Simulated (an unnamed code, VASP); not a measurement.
## Cross-check of CdTe between VASP and the unnamed code

One calculation is typed for both programs; each brings its own data sets and cutoff. How far apart do they land? The cell comes out of the VASP series on this material, whose earlier steps may have relaxed, scaled or displaced it; both programs get it as it stands.

Program: the unnamed code. Level of theory: plane waves, with VASP 6.6.1 beside it; single point at r2SCAN, band structure at r2SCAN and dielectric response at r2SCAN. Results are calculated unless marked as measured.

### Step 1. Starting point

The structure is cubic, space group F-43m (No. 216). Conventional cell: a = 6.545 Å, b = 6.545 Å, c = 6.545 Å, α = 90.00°, β = 90.00°, γ = 90.00°. Cd has 4 Te at 2.83 Å nearest. Nearest to Te lie 4 Cd at 2.83 Å. Farther neighbours and most contacts between anions are not listed.

### Step 2. The unnamed code: single point, r2SCAN

The unnamed code runs on its default PAW (the set named soft_2) files.

With cell and atoms fixed, the geometry can't cause a difference; cores, projectors, grids and the points listed under the comparison can.

input.yaml reads:

```yaml
crystal:
  lattice:
    - [0.0, 3.2723304032, 3.2723304032]
    - [3.2723304032, 0.0, 3.2723304032]
    - [3.2723304032, 3.2723304032, 0.0]
  atoms:
    - { symbol: Cd, position: [0.0, 0.0, 0.0] }
    - { symbol: Te, position: [0.25, 0.25, 0.25] }
hamiltonian:
  xc: r2scan
  pseudopotentials: { kind: paw }
kpoints:
  mp_grid: { grid: [6, 6, 6] }
scf:
  occupations: { method: gaussian, width: 0.05 }
  n_extra_bands: 4
output:
  forces: true
  stress: true
  eigenvalues: true
  write_density: true
  write_potential: true
  elf: true
  volumetric_format: npy
```

Started as:

```
dft run input.yaml --threads 2 --pin off --max-ram 4608MiB --backend cpu --events-out ev --progress --plain --runs-dir out
```

Numbers of over 12 decimals in the logs are rounded to 6 here.

The program printed:

```text
scf.n_extra_bands = 4 over 18 filled bands (N_el = 36.0): the run solves 22 bands
Engine: dft, x86_64-unknown-linux-gnu
Pseudopotentials: kind: paw
Pseudopotential: Cd, paw, valence charge 20, recommended cutoff 500 eV (meta_gga), Cd.paw
Pseudopotential: Te, paw, valence charge 16, recommended cutoff 500 eV (meta_gga), Te.paw
Functional definition: r2SCAN
  parameter k0 = 0.174
  parameter k1 = 0.065
  parameter a1 = 4.9479
  exchange = r2scan_x(k0 = k0, k1 = k1, a1 = a1)
  correlation = r2scan_c
Crystal: 2 atoms, lattice volume = 70.081 Å³
Basis set: ecut = 500 eV, 1807 PW (Γ), exchange–correlation on 144×144×144 points (64 copies of the dense FFT grid, shifted against one another)
Bands: 22, of which v1, the nominal top of the filled ones, is band 18 counted from 1 (17 counted from 0)
Symmetry: 24 space group operations
Space group: F-43m (ITA 216), of the structure as read, at distance tolerance 4.1e-5 Å
k-points: 16 of 216 (time reversal used)
Non-local potential: Cd, projectors of the file, l = 0: 3, l = 1: 2, l = 2: 2, l = 3: 1
Non-local potential: Te, projectors of the file, l = 0: 2, l = 1: 2, l = 2: 2, l = 3: 2
PAW form: soft (Blöchl's): semilocal exchange-correlation on the pseudo side does not see the compensation charge
PAW frozen core: Cd, regenerated for the run's functional (the file was generated under x = pbe(κ = 0.804, μ = 0.219515), c = pbe(β = 0.066725))
PAW frozen core: Te, regenerated for the run's functional (the file was generated under x = pbe(κ = 0.804, μ = 0.219515), c = pbe(β = 0.066725))
PAW one-centre angular grid: Cd, 590 points (default); XC on 160 Gauss nodes
PAW one-centre angular grid: Te, 590 points (default); XC on 160 Gauss nodes
Initial density: superposition of atomic densities (neutral atoms: chi_scale 0, normalization atom), corrected by the library's trained network
Initial wavefunctions: pseudopotential atomic-orbital guess
Functional: x = r2scan, c = r2scan; τ floored in thin density (d = 2e-4 eV/Å³)
SCF iter   1: F=—  HF=-15264.129481 eV  |F-HF|=—  |Δ(HF+E_count)|=         —  Δρ=4.41e-3  dr2=8.32e-3  dr2_τ=1.07e-2  ethr=1.77e-3  ⟨swp⟩=6.1  Hψ=1670  notcnv=0
preconditioner: auto → none  [insulator: Δε(μ)=1.137 eV  Ē_g=11.949 eV  σ=0.050 eV  W_gap=1.00  n_scr=14 (ndim 8)  ℏωp=18.8 eV  f_vac=0.198  D(μ)=0.00/eV (n_scr^D=0)  ε∞_Penn≈3.5]
SCF iter   2: F=—  HF=-15264.135311 eV  |F-HF|=—  |Δ(HF+E_count)|=   5.83e-3  Δρ=2.24e-3  dr2=1.50e-3  dr2_τ=3.35e-4  ethr=2.31e-5  ⟨swp⟩=2.9  Hψ=828  notcnv=0
SCF iter   3: F=—  HF=-15264.135943 eV  |F-HF|=—  |Δ(HF+E_count)|=   6.32e-4  Δρ=1.02e-3  dr2=3.57e-4  dr2_τ=4.22e-5  ethr=4.17e-6  ⟨swp⟩=2.0  Hψ=479  notcnv=0
SCF iter   4: F=—  HF=-15264.136115 eV  |F-HF|=—  |Δ(HF+E_count)|=   1.72e-4  Δρ=8.99e-5  dr2=4.62e-6  dr2_τ=3.09e-7  ethr=9.92e-7  ⟨swp⟩=2.0  Hψ=640  notcnv=0
SCF iter   5: F=—  HF=-15264.136107 eV  |F-HF|=—  |Δ(HF+E_count)|=   7.73e-6  Δρ=2.65e-5  dr2=2.16e-7  dr2_τ=1.91e-8  ethr=1.28e-8  ⟨swp⟩=2.2  Hψ=617  notcnv=0
SCF iter   6: F=-15264.136107 eV  HF=-15264.136107 eV  |F-HF|=6.80e-9  |Δ(HF+E_count)|=   1.89e-7  Δρ=5.93e-6  dr2=8.67e-9  dr2_τ=1.06e-9  ethr=2.78e-10  ⟨swp⟩=11.0  Hψ=2480  notcnv=0
SCF 1 converged in 6 iterations: F = -15264.136107 eV  dr2 = 8.67e-9
  greatest PAW one-centre occupation: 1.001 electrons in one spin orbital (limit 2), on the Cd atom at site 0 (counted from 0), in its partial waves of l = 1
SCF converged after 6 iterations
Free energy (F): -15264.136107 eV
Harris-Foulkes:  -15264.136107 eV  (|F-HF|=6.80e-9)
Internal energy: -15264.136107 eV  (E = F + TS)
E sigma→0 (E₀):  -15264.136107 eV
Fermi energy:    7.394029 eV
--- Per-component energies (eV) ---
  E_band       = -839.236611
  E_kinetic    = 685.379701
  E_local      = -5485.478173  (includes V_loc(G=0)·N_el)
  E_nonlocal   = -275.671613
  E_hartree    = 2761.579224
  E_xc         = -283.286982
  E_vxc        = -357.369724  (∫ρ·V_xc dr)
  E_paw        = -8793.004566  (= ΣΔE_a)
  E_vpaw       = -953.477604  (= ΣTr[D̂ρ^β])
  E_aug_tail   = -0.000033  (compensation charges beyond the density's cutoff)
  E_vtau       = 24.223073  (kinetic-family band-sum trace: ∫τ·v_τ [+ j·A + Jᵃ·Aᵃ] dr)
  E_ewald      = -3873.373751
  E_core_change = -0.279915  (= ΣΔE_core)
  E_smearing   = -0.000000  (= −TS)
  E_closure    = -0.000000  (closes the sum)
  Σ components = -15264.136107   (vs F -15264.136107, Δ=0.00e0)
--- Forces (eV/Å), atoms counted from 1 ---
  atom   1  Cd     0.00000000    -0.00000000     0.00000000
  atom   2  Te    -0.00000000     0.00000000     0.00000000
  max |Σ_I F_I| component: 1.04e-16 eV/Å
--- Stress (GPa, compression-positive) ---
        0.256897      -0.000000       0.000000
       -0.000000       0.256897       0.000000
       -0.000000       0.000000       0.256897
  P = ⅓ Tr σ = 0.2569 GPa (2.569 kbar)
--- Band table (eV; the first three rows and the last of 16) ---
  k-point 0: bands = [... 14 lower, -1.4408, 6.8012, 6.8012, 6.8012, 7.9846, 11.8733, 11.8733, 11.8733]
  k-point 1: bands = [... 14 lower, -1.4417, 5.1651, 6.5855, 6.5855, 9.0167, 11.9231, 12.2054, 12.2054]
  k-point 2: bands = [... 14 lower, -1.3257, 3.3210, 6.2185, 6.2185, 9.1206, 12.4703, 12.4703, 13.4002]
  k-point 15: bands = [... 14 lower, -0.8858, 2.7037, 4.6505, 4.7606, 10.8354, 10.9217, 13.9478, 14.2089]
```

The job ended after 2.8 s (2 threads of Intel Xeon 6975P-C (Granite Rapids), shared host; peak memory 0.56 GiB).

The run ends at a pressure of 0.26 GPa.

### Step 3. VASP: single point, r2SCAN

The same cell, functional, mesh and smearing now go to VASP, with its own data sets and cutoff.

Lines of VASP's logs that name or quote its potential files are left out.

INCAR reads:

```
SYSTEM = CdTe
PREC = Accurate
ENCUT = 400
EDIFF = 1E-06
NELM = 100
ISMEAR = 0
SIGMA = 0.05
LREAL = .FALSE.
ALGO = Normal
METAGGA = R2SCAN
LASPH = .TRUE.
NBANDS = 15
LORBIT = 11
LWAVE = .FALSE.
LCHARG = .TRUE.
ISIF = 2
LELF = .TRUE.
LVHAR = .TRUE.
```

POSCAR reads:

```
CdTe
1.0
    0.0000000000      3.2723304032      3.2723304032
    3.2723304032      0.0000000000      3.2723304032
    3.2723304032      3.2723304032      0.0000000000
Cd Te
1 1
Direct
    0.0000000000      0.0000000000      0.0000000000
    0.2500000000      0.2500000000      0.2500000000
```

KPOINTS reads:

```
Automatic mesh
0
Gamma
6 6 6
0 0 0
```

PAW data sets: Cd and Te (PBE family, release 64).

Started as:

```
mpirun -np 2 vasp_std
```

The program printed:

```text
[banner, memory and clock lines left out]
running    2 mpi-ranks, on    1 nodes
 distrk:  each k-point on    2 cores,    1 groups
 distr:  one band on    1 cores,    2 groups

 POSCAR found type information on POSCAR CdTe
 POSCAR found :  2 types and       2 ions
|                                                                             |
|               ----> ADVICE to this user running VASP <----                  |
|                                                                             |
|     You enforced a specific xc type in the INCAR file but a different       |
|     [... a line on the potential file left out ...]
|     I HOPE YOU KNOW WHAT YOU ARE DOING!                                     |
|                                                                             |

 LDA part: xc-table for (None), standard interpolation
|                                                                             |
|           W    W    AA    RRRRR   N    N  II  N    N   GGGG   !!!           |
|           W    W   A  A   R    R  NN   N  II  NN   N  G    G  !!!           |
|           W    W  A    A  R    R  N N  N  II  N N  N  G       !!!           |
|           W WW W  AAAAAA  RRRRR   N  N N  II  N  N N  G  GGG   !            |
|           WW  WW  A    A  R   R   N   NN  II  N   NN  G    G                |
|           W    W  A    A  R    R  N    N  II  N    N   GGGG   !!!           |
|                                                                             |
|     The number of bands has been changed from the values supplied in        |
|     The orbitals not found in the WAVECAR file will be initialized with     |
|     random numbers, which is usually adequate. For correlated               |
|     calculations, however, you should redo the groundstate calculation.     |
|     I found NBANDS = 15. Now, NBANDS = 16.                                  |
|                                                                             |

 POSCAR, INCAR and KPOINTS ok, starting setup
 FFT: planning ... GRIDC
 FFT: planning ... GRID_SOFT
 FFT: planning ... GRID
 WAVECAR not read
 entering main loop
       N       E                     dE             d eps       ncg     rms          rms(c)
DAV:   1     0.418026514056E+02    0.41803E+02   -0.75286E+03   528   0.816E+02
DAV:   2    -0.482128862040E+02   -0.90016E+02   -0.86464E+02   616   0.221E+02
DAV:   3    -0.511967332817E+02   -0.29838E+01   -0.29791E+01   632   0.422E+01
DAV:   4    -0.512198871681E+02   -0.23154E-01   -0.23153E-01   784   0.327E+00
DAV:   5    -0.512199432404E+02   -0.56072E-04   -0.56072E-04   656   0.136E-01    0.519E+00
DAV:   6    -0.466555268596E+02    0.45644E+01   -0.28664E+00   520   0.208E+01    0.669E+00
DAV:   7    -0.466255185997E+02    0.30008E-01   -0.11265E-01   640   0.351E+00    0.445E+00
DAV:   8    -0.466353079290E+02   -0.97893E-02   -0.81263E-02   616   0.293E+00    0.912E-01
DAV:   9    -0.466386803513E+02   -0.33724E-02   -0.67839E-03   672   0.620E-01    0.353E-01
DAV:  10    -0.466384226167E+02    0.25773E-03   -0.19934E-03   600   0.475E-01    0.624E-02
DAV:  11    -0.466384197787E+02    0.28380E-05   -0.10175E-04   696   0.131E-01    0.427E-02
DAV:  12    -0.466384335646E+02   -0.13786E-04   -0.59077E-05   568   0.948E-02    0.244E-02
DAV:  13    -0.466384291474E+02    0.44172E-05   -0.14529E-05   648   0.471E-02    0.755E-03
DAV:  14    -0.466384293546E+02   -0.20720E-06   -0.32774E-07   344   0.477E-03
   1 F= -.46638429E+02 E0= -.46638429E+02  d E =-.660278E-13
```

From OUTCAR (step 3):

```text
ion  position               nearest neighbor table
   1  0.000  0.000  0.000-   2 2.83   2 2.83   2 2.83   2 2.83
   2  0.250  0.250  0.250-   1 2.83   1 2.83   1 2.83   1 2.83

  LATTYP: Found a face centered cubic cell.
 ALAT       =     6.5446608064

 Subroutine GETGRP returns: Found 24 space group operations
 (whereof 24 operations were pure point group operations)

The static configuration has the point symmetry T_d .

 Found     16 irreducible k-points:

   k-points           NKPTS =     16   k-points in BZ     NKDIM =     16   number of bands    NBANDS=     16

   dimension x,y,z NGX =    30 NGY =   30 NGZ =   30
   dimension x,y,z NGXF=    60 NGYF=   60 NGZF=   60

   ENCUT  =  400.0 eV  29.40 Ry    5.42 a.u.   7.55  7.55  7.55*2*pi/ulx,y,z

   NELECT =      18.0000    total number of electrons

 k-points in reciprocal lattice and weights: Automatic mesh
   0.00000000  0.00000000  0.00000000       0.005
   0.16666667  0.00000000  0.00000000       0.037
   0.33333333  0.00000000  0.00000000       0.037
   0.50000000  0.00000000  0.00000000       0.019
   0.16666667  0.16666667  0.00000000       0.028
   0.33333333  0.16666667  0.00000000       0.111
   0.50000000  0.16666667  0.00000000       0.111
  -0.33333333  0.16666667  0.00000000       0.111
  -0.16666667  0.16666667  0.00000000       0.056
[...]
-0.33333333  0.33333333  0.16666667       0.111
  -0.33333333  0.50000000  0.16666667       0.056

 average (electrostatic) potential at core
       1 -44.8101       2 -96.5187

 E-fermi :   2.0763

 k-point     1 :       0.0000    0.0000    0.0000
  band No.  band energies     occupation
    ...
      5      -6.3625      2.00000
      6      -6.3625      2.00000
      7       1.8391      2.00000
      8       1.8391      2.00000
      9       1.8391      2.00000
     10       3.0136      0.00000
     11       6.8871      0.00000
     12       6.8871      0.00000
     13       6.8871      0.00000
     14       9.7157      0.00000
    ...

 k-point     2 :       0.1667    0.0000    0.0000
  band No.  band energies     occupation
    ...
      5      -6.3636      2.00000
      6      -6.3636      2.00000
      7       0.1951      2.00000
      8       1.6219      2.00000
      9       1.6219      2.00000
     10       4.0481      0.00000
     11       6.9522      0.00000
     12       7.2200      0.00000
     13       7.2201      0.00000
     14      10.7301      0.00000
    ...

 k-point     3 :       0.3333    0.0000    0.0000
  band No.  band energies     occupation
    ...
      5      -6.3597      2.00000
      6      -6.2539      2.00000
      7      -1.6538      2.00000
      8       1.2530      2.00000
      9       1.2530      2.00000
     10       4.1475      0.00000
     11       7.4842      0.00000
     12       7.4842      0.00000
     13       8.4473      0.00000
     14      10.3426      0.00000
    ...

  Total        0.0151021      0.0151021      0.0151021      0.0000000     -0.0000000     -0.0000000
  in kB        0.3452603      0.3452603      0.3452603      0.0000000     -0.0000000     -0.0000000
  external PRESSURE =       0.3452603 kB  Pullay stress =       0.0000000 kB

  energy-cutoff  :      400.00
  volume of cell :       70.08
      direct lattice vectors                 reciprocal lattice vectors
     0.000000000  3.272330403  3.272330403    -0.152796307  0.152796307  0.152796307
     3.272330403  0.000000000  3.272330403     0.152796307 -0.152796307  0.152796307
     3.272330403  3.272330403  0.000000000     0.152796307  0.152796307 -0.152796307

 POSITION                                       TOTAL-FORCE (eV/Angst)
 -----------------------------------------------------------------------------------
      0.00000      0.00000      0.00000         0.000000     -0.000000      0.000000
      1.63617      1.63617      1.63617        -0.000000      0.000000     -0.000000
 -----------------------------------------------------------------------------------
    total drift:                               -0.000007     -0.000007     -0.000007

  FREE ENERGIE OF THE ION-ELECTRON SYSTEM (eV)
  ---------------------------------------------------
  free  energy   TOTEN  =       -46.6384293546 eV

  energy  without entropy=      -46.6384293546  energy(sigma->0) =      -46.63842935

 total charge
# of ion       s       p       d       tot
------------------------------------------
    1        0.445   0.297   9.545  10.287
    2        1.351   2.098   0.019   3.468
--------------------------------------------------
tot          1.796   2.395   9.564  13.756

[... 3 further parts left out ...]
```

The run ends at a pressure of 0.03 GPa.

### Step 4. Differences

Known differences besides the PAW data sets themselves: VASP keeps PBE cores, the unnamed code makes them for the functional; the data sets hold 36 valence electrons in the unnamed code (default PAW (the set named soft_2) files) and 18 in VASP; the cutoff is 500 eV in the unnamed code and 400 eV in VASP. Total energies have different zeros and are not compared.

Compared:

```csv
quantity,unnamed code,VASP,difference
pressure (GPa),0.26,0.03,+0.22
gap on the k mesh (eV),1.183,1.175,+0.009
```

### Step 5. VASP: band structure, r2SCAN

Levels along a path test the potential and the projectors away from the mesh points.

INCAR reads:

```
SYSTEM = CdTe
PREC = Accurate
ENCUT = 400
EDIFF = 1E-06
NELM = 100
ISMEAR = 0
SIGMA = 0.05
LREAL = .FALSE.
ALGO = Normal
METAGGA = R2SCAN
LASPH = .TRUE.
NBANDS = 21
LORBIT = 11
LWAVE = .FALSE.
LCHARG = .FALSE.
KPAR = 2
```

POSCAR is that of step 3.

KPOINTS is that of step 3.

KPOINTS_OPT reads:

```
Line mode
16
Line-mode
Reciprocal
  0.00000000   0.00000000   0.00000000 GAMMA
  0.50000000   0.00000000   0.50000000 X

  0.50000000   0.00000000   0.50000000 X
  0.50000000   0.25000000   0.75000000 W

  0.50000000   0.25000000   0.75000000 W
  0.37500000   0.37500000   0.75000000 K

  0.37500000   0.37500000   0.75000000 K
  0.00000000   0.00000000   0.00000000 GAMMA

  0.00000000   0.00000000   0.00000000 GAMMA
  0.50000000   0.50000000   0.50000000 L

  0.50000000   0.50000000   0.50000000 L
  0.62500000   0.25000000   0.62500000 U

  0.62500000   0.25000000   0.62500000 U
  0.50000000   0.25000000   0.75000000 W

  0.50000000   0.25000000   0.75000000 W
  0.50000000   0.50000000   0.50000000 L

  0.50000000   0.50000000   0.50000000 L
  0.37500000   0.37500000   0.75000000 K

  0.62500000   0.25000000   0.62500000 U
  0.50000000   0.00000000   0.50000000 X
```

Started as:

```
mpirun -np 2 vasp_std
```

The program printed:

```text
[banner, memory and clock lines left out]
running    2 mpi-ranks, on    1 nodes
[...]
[... a notice as in an earlier step ...]

 LDA part: xc-table for (None), standard interpolation
 POSCAR, INCAR and KPOINTS ok, starting setup
[...]
entering main loop
       N       E                     dE             d eps       ncg     rms          rms(c)
DAV:   1     0.471359219734E+02    0.47136E+02   -0.70407E+03   680   0.608E+02
DAV:   2    -0.475902477000E+02   -0.94726E+02   -0.89806E+02   780   0.183E+02
DAV:   3    -0.511913684753E+02   -0.36011E+01   -0.35868E+01   805   0.365E+01
DAV:   4    -0.512197556480E+02   -0.28387E-01   -0.28385E-01   842   0.297E+00
[...]
DAV:  11    -0.466384222434E+02    0.10349E-04   -0.79598E-05   762   0.933E-02    0.476E-02
DAV:  12    -0.466384299855E+02   -0.77421E-05   -0.36679E-05   755   0.606E-02    0.244E-02
DAV:  13    -0.466384292321E+02    0.75345E-06   -0.96151E-06   712   0.218E-02
   1 F= -.46638429E+02 E0= -.46638429E+02  d E =-.482044E-12
 Start KPOINTS_OPT (optional k-point list driver)
k-point batch [1-16\160]
       N       E                     dE             ncg
DAV:   1     0.305099826448E+03   -0.32660E+04      680
DAV:   2    -0.122789257925E+04   -0.15330E+04      787
DAV:   3    -0.128702847105E+04   -0.59136E+02      787
DAV:   4    -0.128747862711E+04   -0.45016E+00      838
DAV:   5    -0.128748420617E+04   -0.55791E-02      849
DAV:   6    -0.128748435730E+04   -0.15113E-03      773
DAV:   7    -0.128748436220E+04   -0.48933E-05      780
DAV:   8    -0.128748436235E+04   -0.14835E-06      568
[...]
k-point batch [145-160\160]
       N       E                     dE             ncg
DAV:   1     0.117308139011E+03   -0.77842E+04      696
DAV:   2    -0.132515910804E+04   -0.14425E+04      776
DAV:   3    -0.137796382371E+04   -0.52805E+02      859
DAV:   4    -0.137839305530E+04   -0.42923E+00      866
DAV:   5    -0.137839560367E+04   -0.25484E-02      810
DAV:   6    -0.137839566702E+04   -0.63355E-04      802
DAV:   7    -0.137839566894E+04   -0.19146E-05      746
DAV:   8    -0.137839566900E+04   -0.65245E-07      548
```

Hardware: 2 MPI ranks of Intel Xeon 6975P-C (Granite Rapids), shared host.

Parts of OUTCAR (step 5):

```text
  Total        0.0150806      0.0150806      0.0150806      0.0000000      0.0000000      0.0000000
  in kB        0.3447677      0.3447677      0.3447677      0.0000000      0.0000000      0.0000000
  external PRESSURE =       0.3447677 kB  Pullay stress =       0.0000000 kB

  FREE ENERGIE OF THE ION-ELECTRON SYSTEM (eV)
  ---------------------------------------------------
  free  energy   TOTEN  =       -46.6384292321 eV

  energy  without entropy=      -46.6384292321  energy(sigma->0) =      -46.63842923

[... 2 parts as in an earlier step ...]

[... 2 further parts left out ...]
[key lines of the parts left out:]
E-fermi :   2.0655
```

Spin-orbit coupling is off here; with elements this heavy it splits and shifts levels by tenths of an eV or more.

(Continued in part 2 of 2.)

[Lines on the potential files, build, host, timing and source positions are cut from VASP's logs without a mark.]

[Logs are printed without paths, hosts, clocks, repeated set-up lines and the standing remarks that a program may print on its own settings, such as how far it seeks lower states.]

[Hosts, paths, dates, database ids (printed as entryN), source tags and the programs' standing remarks are cut or masked in the printed files.]
